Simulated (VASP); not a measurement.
# EuCd2P2 (P-3m1) in VASP: further runs

EuCd2P2 is run at these levels: PBEsol+D3(BJ), LDA, BLYP+D3(BJ); tasks: single point.

All numbers are computed with VASP 6.6.1; they aren't measurements. Logs are shortened: lines on timing, memory, paths and dates and some standing lists are left out, and cuts for length are marked.

## (1) The cell of the first run

Symmetry: P-3m1, No. 164, trigonal system. The conventional cell has a = 4.233 Å, b = 4.233 Å, c = 6.780 Å, α = 90.00°, β = 90.00°, γ = 120.00°. Eu (site symmetry -3m) has 6 P at 2.93 Å and 6 Cd at 3.45 Å within 3.9 Å. Within 3.5 Å of Cd (site symmetry 3m) lie 4 P at 2.58 to 2.72 Å and 3 Cd at 3.10 Å and 3 Eu at 3.45 Å. Within 3.4 Å of P (site symmetry 3m) lie 4 Cd at 2.58 to 2.72 Å and 3 Eu at 2.93 Å.

## (2) Single point, PBEsol+D3(BJ), collinear spin, ferromagnetic start

INCAR

```
PREC = Accurate
ENCUT = 520
EDIFF = 1E-6
ISMEAR = -1
SIGMA = 0.1
LREAL = False
LASPH = True
NELM = 150
ALGO = Normal
ISIF = 2
LWAVE = False
LCHARG = False
ISPIN = 2
MAGMOM = 7 0 0 0 0
LORBIT = 11
LMAXMIX = 6
GGA = PS
IVDW = 12
NBANDS = 38
```

KPOINTS

```
Automatic mesh
0
Gamma
  6 6 3
```

POSCAR

```
EuCd2P2
1.0
    4.2327911185      0.0000000000      0.0000000000
   -2.1163955592      3.6657046375      0.0000000000
    0.0000000000      0.0000000000      6.7802253091
Eu Cd P
1 2 2
Direct
    0.0000000000      0.0000000000      0.0000000000
    0.6666666667      0.3333333333      0.3596751801
    0.3333333333      0.6666666667      0.6403248199
    0.6666666667      0.3333333333      0.7608790714
    0.3333333333      0.6666666667      0.2391209286
```

Potentials or basis: VASP PAW PBE potentials, release 64 (Eu, Cd, P).

Started as:

```console
$ cat potpaw_PBE.64/Eu/POTCAR potpaw_PBE.64/Cd/POTCAR potpaw_PBE.64/P/POTCAR > POTCAR
$ mpirun -np 1 vasp_std > vasp.out
```

OUTCAR:

```text
PREC = Accurate
   ENCUT = 520
   EDIFF = 1E-6
   ISMEAR = -1
   LREAL = False
   LASPH = True
   NELM = 150
   ISIF = 2
   ISPIN = 2
   LORBIT = 11
   GGA = PS
   IVDW = 12
 IVDW          = 12

 ion  position               nearest neighbor table
   1  0.000  0.000  0.000-   4 2.93   5 2.93   5 2.93   4 2.93   4 2.93   5 2.93   2 3.45   3 3.45
                             3 3.45   2 3.45   3 3.45   2 3.45
   2  0.667  0.333  0.360-   5 2.58   5 2.58   5 2.58   4 2.72   3 3.10   3 3.10   3 3.10   1 3.45
                             1 3.45   1 3.45
   3  0.333  0.667  0.640-   4 2.58   4 2.58   4 2.58   5 2.72   2 3.10   2 3.10   2 3.10   1 3.45
                             1 3.45   1 3.45
   4  0.667  0.333  0.761-   3 2.58   3 2.58   3 2.58   2 2.72   1 2.93   1 2.93   1 2.93
   5  0.333  0.667  0.239-   2 2.58   2 2.58   2 2.58   3 2.72   1 2.93   1 2.93   1 2.93

  LATTYP: Found a hexagonal cell.
 ALAT       =     4.2327911185
 C/A-ratio  =     1.6018331922

  Lattice vectors:

 A1 = (   4.2327911185,   0.0000000000,   0.0000000000)
 A2 = (  -2.1163955592,   3.6657046375,   0.0000000000)
 A3 = (   0.0000000000,   0.0000000000,   6.7802253091)

Analysis of symmetry for initial positions (statically):
=====================================================================
 Subroutine PRICEL returns:
 Original cell was already a primitive cell.

 Routine SETGRP: Setting up the symmetry group for a
 hexagonal supercell.

 Subroutine GETGRP returns: Found 12 space group operations
 (whereof 12 operations were pure point group operations)
 out of a pool of 24 trial point group operations.

The static configuration has the point symmetry D_3d.

Analysis of symmetry for dynamics (positions and initial velocities):
=====================================================================
 Subroutine PRICEL returns:
 Original cell was already a primitive cell.

 Routine SETGRP: Setting up the symmetry group for a
 hexagonal supercell.

 Subroutine GETGRP returns: Found 12 space group operations
 (whereof 12 operations were pure point group operations)
 out of a pool of 24 trial point group operations.

The dynamic configuration has the point symmetry D_3d.

Analysis of structural, dynamic, and magnetic symmetry:
=====================================================================
 Subroutine PRICEL returns:
 Original cell was already a primitive cell.

 Routine SETGRP: Setting up the symmetry group for a
 hexagonal supercell.

 Subroutine GETGRP returns: Found 12 space group operations
 (whereof 12 operations were pure point group operations)
 out of a pool of 24 trial point group operations.

The overall configuration has the point symmetry D_3d.

 Subroutine INISYM returns: Found 12 space group operations
 (whereof 12 operations are pure point group operations),
 and found     1 'primitive' translations

----------------------------------------------------------------------------------------

                                     Primitive cell

  volume of cell :     105.2031

  direct lattice vectors                    reciprocal lattice vectors
     4.232791118  0.000000000  0.000000000     0.236250732  0.136399424  0.000000000
    -2.116395559  3.665704638  0.000000000     0.000000000  0.272798847  0.000000000
     0.000000000  0.000000000  6.780225309     0.000000000  0.000000000  0.147487724

  length of vectors
     4.232791118  4.232791118  6.780225309     0.272798847  0.272798847  0.147487724

  position of ions in fractional coordinates (direct lattice)
     0.000000000  0.000000000  0.000000000
     0.666666667  0.333333333  0.359675180
     0.333333333  0.666666667  0.640324820
     0.666666667  0.333333333  0.760879071
     0.333333333  0.666666667  0.239120929

  ion indices of the primitive-cell ions
   primitive index   ion index
                 1           1
                 2           2
                 3           3
                 4           4
                 5           5

----------------------------------------------------------------------------------------

 KPOINTS: Automatic mesh

Automatic generation of k-mesh.
 Grid dimensions read from file:
 generate k-points for:    6    6    3

 Generating k-lattice:

  Cartesian coordinates                     Fractional coordinates (reciprocal lattice)
     0.039375122  0.022733237  0.000000000     0.166666667 -0.000000000  0.000000000
     0.000000000  0.045466475  0.000000000     0.000000000  0.166666667  0.000000000
     0.000000000  0.000000000  0.049162575     0.000000000  0.000000000  0.333333333

  Length of vectors
     0.045466475  0.045466475  0.049162575

  Shift w.r.t. Gamma in fractional coordinates (k-lattice)
     0.000000000  0.000000000  0.000000000

 Subroutine IBZKPT returns following result:
 ===========================================

 Found     17 irreducible k-points:

 Following reciprocal coordinates:
            Coordinates               Weight
  0.000000  0.000000  0.000000      1.000000
  0.166667  0.000000  0.000000      6.000000
  0.333333  0.000000  0.000000      6.000000
  0.500000  0.000000  0.000000      3.000000
  0.166667  0.166667  0.000000      6.000000
  0.333333  0.166667  0.000000     12.000000
[... 9 lines left out ...]
 -0.166667  0.500000  0.333333     12.000000
  0.333333  0.333333  0.333333      4.000000
   k-points           NKPTS =     17   k-points in BZ     NKDIM =     17   number of bands    NBANDS=     38
   number of dos      NEDOS =    301   number of ions     NIONS =      5
   total plane-waves  NPLWV =  51200
   dimension x,y,z NGX =    32 NGY =   32 NGZ =   50
   dimension x,y,z NGXF=    64 NGYF=   64 NGZF=  100
   ions per type =               1   2   2
   NGX,Y,Z   is equivalent  to a cutoff of  12.57, 12.57, 12.26 a.u.
   NGXF,Y,Z  is equivalent  to a cutoff of  25.14, 25.14, 24.52 a.u.
 SYSTEM =  unknown system
   PREC   = accura    normal or accurate (medium, high low for compatibility)
   ISTART =      0    job   : 0-new  1-cont  2-samecut
   ICHARG =      2    charge: 1-file 2-atom 10-const
   ISPIN  =      2    spin polarized calculation?
   LNONCOLLINEAR =      F non collinear calculations
   LSORBIT =      F    spin-orbit coupling
   LASPH  =      T    aspherical Exc in radial PAW
   ENCUT  =  520.0 eV  38.22 Ry    6.18 a.u.   7.87  7.87 12.61*2*pi/ulx,y,z
   NELM   =    150;   NELMIN=  2; NELMDL= -5     # of ELM steps
   EDIFF  = 0.1E-05   stopping-criterion for ELM
   LREAL  =      F    real-space projection
   EDIFFG = 0.1E-04   stopping-criterion for IOM
   NSW    =      0    number of steps for IOM
   IBRION =     -1    ionic relax: 0-MD 1-quasi-New 2-CG
   NFREE  =      0    steps in history (QN), initial steepest desc. (CG)
   ISIF   =      2    stress and relaxation
   ISYM   =      2    0-nonsym 1-usesym 2-fastsym
   POTIM  = 0.5000    time-step for ionic-motion
   TEBEG  =    0.0;   TEEND  =   0.0 temperature during run
   PSTRESS=    0.0 pullay stress
   NELECT =      51.0000    total number of electrons
   NUPDOWN=      -1.0000    fix difference up-down
   EMIN   =  10.00;   EMAX   =-10.00  energy-range for DOS
   EFERMI =   0.00;   METHOD = LEGACY
   ISMEAR =    -1;   SIGMA  =   0.10  broadening in eV -4-tet -1-fermi 0-gaus
   EFERMI_NEDOS =   21; number of points for ismear=-14 and -15
   IALGO  =     38    algorithm
   IMIX   =      4    mixing-type and parameters
     AMIX     =   0.40;   BMIX     =  1.00
     AMIX_MAG =   1.60;   BMIX_MAG =  1.00
  volume/ion in A,a.u.               =      21.04       141.99
  Fermi-wavevector in a.u.,A,eV,Ry     =   1.286043  2.430268 22.502757  1.653906
  Thomas-Fermi vector in A             =   2.418141
   LORBIT       =     11    0 simple, 1 ext, 2 COOP (PROOUT), +10 PAW based schemes
   GGA     = PS    functional components
   LHFCALC =     F    Hartree Fock is set to
   AEXX    =    0.0000 exact exchange contribution
   IVDW    =    12    specifies the selected vdW correction
   LEPSILON=     F    determine dielectric tensor
   LRPA    =     F    only Hartree local field effects (RPA)
 spin polarized calculation
  energy-cutoff  :      520.00
  volume of cell :      105.20
 maximum number of plane-waves:      2850
   NGX = 15   NGY = 15   NGZ = 25

 number of electron      51.0000000 magnetization       6.9732360

 Free energy of the ion-electron system (eV)
  ---------------------------------------------------
  ext. energy  EPLUGINS =         0.00000000
  ---------------------------------------------------
  free energy    TOTEN  =       -28.76526251 eV

  energy without entropy =      -28.70008909  energy(sigma->0) =      -28.73267580

 E-fermi :   4.9733     XC(G=0): -10.7844

 val. band max:        4.9671034220   @ k =   0.5000   0.0000   0.3333
 cond. band min:       5.0054883672   @ k =   0.0000   0.0000   0.3333
 fundamental gap:      0.0383849452
 Fermi energy:         4.9733307430

 spin component 1

 k-point     1 :       0.0000    0.0000    0.0000
  band No.  band energies     occupation
      1     -36.5134      1.00000
      2     -15.4651      1.00000
      3     -15.2563      1.00000
      4     -15.2563      1.00000
      5      -7.4446      1.00000
      6      -6.6171      1.00000
[... 29 lines left out ...]
     36       7.6727      0.00000
     37       8.8653      0.00000

 k-point     2 :       0.1667    0.0000    0.0000
  band No.  band energies     occupation
      1     -36.5112      1.00000
      2     -15.4490      1.00000
      3     -15.3193      1.00000
      4     -15.2692      1.00000
      5      -7.2380      1.00000
      6      -6.6247      1.00000
[... 29 lines left out ...]
     36       7.6536      0.00000
     37       9.2961      0.00000
[... 558 lines left out ...]
     36       9.0324      0.00000
     37      10.3246      0.00000

 k-point    17 :       0.3333    0.3333    0.3333
  band No.  band energies     occupation
      1     -36.5036      1.00000
      2     -15.4224      1.00000
      3     -15.4224      1.00000
      4     -15.3922      1.00000
      5      -6.6128      1.00000
      6      -6.6128      1.00000
[... 29 lines left out ...]
     36       9.8319      0.00000
     37       9.8319      0.00000
 Fermi energy:         4.9733307430

 spin component 2

 k-point     1 :       0.0000    0.0000    0.0000
  band No.  band energies     occupation
      1     -33.4917      1.00000
      2     -13.3325      1.00000
      3     -13.0472      1.00000
      4     -13.0472      1.00000
      5      -7.3941      1.00000
      6      -6.5459      1.00000
[... 29 lines left out ...]
     36       9.4661      0.00000
     37       9.7773      0.00000

 k-point     2 :       0.1667    0.0000    0.0000
  band No.  band energies     occupation
      1     -33.4886      1.00000
      2     -13.3053      1.00000
      3     -13.1415      1.00000
      4     -13.0648      1.00000
      5      -7.1752      1.00000
      6      -6.5677      1.00000
[... 29 lines left out ...]
     36       9.4990      0.00000
     37       9.7773      0.00000
[... 558 lines left out ...]
     36       9.7754      0.00000
     37      10.8516      0.00000

 k-point    17 :       0.3333    0.3333    0.3333
  band No.  band energies     occupation
      1     -33.4780      1.00000
      2     -13.2872      1.00000
      3     -13.2872      1.00000
      4     -13.2077      1.00000
      5      -6.5766      1.00000
      6      -6.5766      1.00000
[... 29 lines left out ...]
     36      10.5066      0.00000
     37      10.5066      0.00000
 [bands above 37 left out]

------------------------ aborting loop because EDIFF is reached ----------------------------------------

 Edisp (eV)   -2.02472

 E8    (eV) :    -1.3658

  FORCE on cell =-STRESS in cart. coord.  units (eV):
  Direction    XX          YY          ZZ          XY          YZ          ZX
  --------------------------------------------------------------------------------------
  -------------------------------------------------------------------------------------
  Total       0.16195     0.16195     0.12730     0.00000     0.00000     0.00000
  in kB       2.46640     2.46640     1.93871     0.00000     0.00000     0.00000
  external pressure =        2.29 kB  Pullay stress =        0.00 kB

 VOLUME and BASIS-vectors are now :
 -----------------------------------------------------------------------------
  energy-cutoff  :      520.00
  volume of cell :      105.20
      direct lattice vectors                 reciprocal lattice vectors
     4.232791118  0.000000000  0.000000000     0.236250732  0.136399424  0.000000000
    -2.116395559  3.665704638  0.000000000     0.000000000  0.272798847  0.000000000
     0.000000000  0.000000000  6.780225309     0.000000000  0.000000000  0.147487724

 POSITION                                       TOTAL-FORCE (eV/Angst)
 -----------------------------------------------------------------------------------
      0.00000      0.00000      0.00000         0.000000      0.000000      0.000000
      2.11640      1.22190      2.43868        -0.000000      0.000000     -0.006610
     -0.00000      2.44380      4.34155        -0.000000     -0.000000      0.006610
      2.11640      1.22190      5.15893         0.000000      0.000000      0.048553
     -0.00000      2.44380      1.62129         0.000000     -0.000000     -0.048553
 -----------------------------------------------------------------------------------
    total drift:                               -0.000000      0.000000     -0.000000

  FREE ENERGIE OF THE ION-ELECTRON SYSTEM (eV)
  ---------------------------------------------------
  free  energy   TOTEN  =       -30.7899844825 eV

  energy  without entropy=      -30.7248110532  energy(sigma->0) =      -30.75739777

 total charge

# of ion       s       p       d       f       tot
--------------------------------------------------
    1        2.032   5.719   0.425   6.597  14.772
    2        0.481   0.398   9.513   0.000  10.393
    3        0.481   0.398   9.513   0.000  10.393
    4        1.028   1.485   0.000   0.000   2.513
    5        1.028   1.485   0.000   0.000   2.513
--------------------------------------------------
tot          5.050   9.486  19.450   6.597  40.583

 magnetization (x)

# of ion       s       p       d       f       tot
--------------------------------------------------
    1       -0.009  -0.096   0.098   6.548   6.542
    2        0.003   0.003   0.004   0.000   0.010
    3        0.003   0.003   0.004   0.000   0.010
    4       -0.004  -0.018   0.000   0.000  -0.022
    5       -0.004  -0.018   0.000   0.000  -0.022
--------------------------------------------------
tot         -0.009  -0.127   0.105   6.548   6.518
```

It took 5.7 min on 1 thread of Intel Xeon 8259CL, shared host; peak memory 0.35 GiB.

What came out:

| Quantity | Value |
| --- | --- |
| Free energy | -30.7900 eV |
| Pressure | 0.2 GPa |
| Largest force | 0.049 eV/Å |
| Band gap on the k mesh | zero (filled and empty bands overlap) |
| Net moment | 6.97 μB per cell |
| Site moments | Eu +6.54; Cd +0.01; P -0.02 μB |
| Valence electrons inside the program's atomic spheres | Eu 14.77; Cd 10.39; P 2.51 |
| Dispersion energy per atom | -0.405 eV |

Forces on the atoms (eV/Å):
```
Eu   0.000  0.000  0.000
Cd   0.000  0.000 -0.007
Cd   0.000  0.000  0.007
P    0.000  0.000  0.049
P    0.000  0.000 -0.049
```

Caveat: the PAW data sets were made with another functional, which shifts forces and pressure a little; spin-orbit coupling is left out, which moves the levels of the heavy elements; a cell with one magnetic atom can't hold antiferromagnetic order, which such compounds often take; semilocal functionals describe open f shells poorly, which spoils levels, moments and volumes. The state reached can hang on the start; a lower one may exist.

[end of part 1 of 2]
